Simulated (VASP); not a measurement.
Cs2MnS2, 10 atoms in the cell. It takes space group Ibam (No. 72, orthorhombic). The conventional cell has a = 7.545 Å, b = 13.701 Å, c = 6.377 Å, α = 90.00°, β = 90.00°, γ = 90.00°. Around Mn (site symmetry 222) lie 4 S at 2.46 Å. S (site symmetry m) is surrounded by 2 Mn at 2.46 Å. Cs (site symmetry m) is surrounded by 6 S at 3.49 to 4.00 Å and 2 Mn at 3.67 Å and 2 Cs at 3.97 Å. 

```yaml
Program: VASP 6.6.1
Task: single point
Functional: PBE
Potentials_or_basis: VASP PAW PBE potentials, release 64 (Mn_pv, S, Cs_sv)
Cutoff: 520 eV
k_mesh: 3 × 3 × 3
Occupations: fermi-dirac, width 0.1 eV
Spin: no spin polarisation
Dipole_correction: no
Further_INCAR_settings: ALGO = Fast; EDIFF = 1e-06; NBANDS = 54
```

Potentials or basis: VASP PAW PBE potentials, release 64 (Mn_pv, S, Cs_sv).

Run with:

```sh
$ cat potpaw_PBE.64/Mn_pv/POTCAR potpaw_PBE.64/S/POTCAR potpaw_PBE.64/Cs_sv/POTCAR > POTCAR
$ mpirun -np 1 vasp_std > vasp.out
```

Hardware: 1 thread of AMD EPYC 7R43 64-Core Processor (Zen 3), with other jobs on the host.

Task: Estimate the wall time of this run.

Result: It took 5.5 min on 1 thread of AMD EPYC 7R43 64-Core Processor (Zen 3) (shared host), peak memory 0.42 GiB. Counts: scf iterations 17, k points 8.
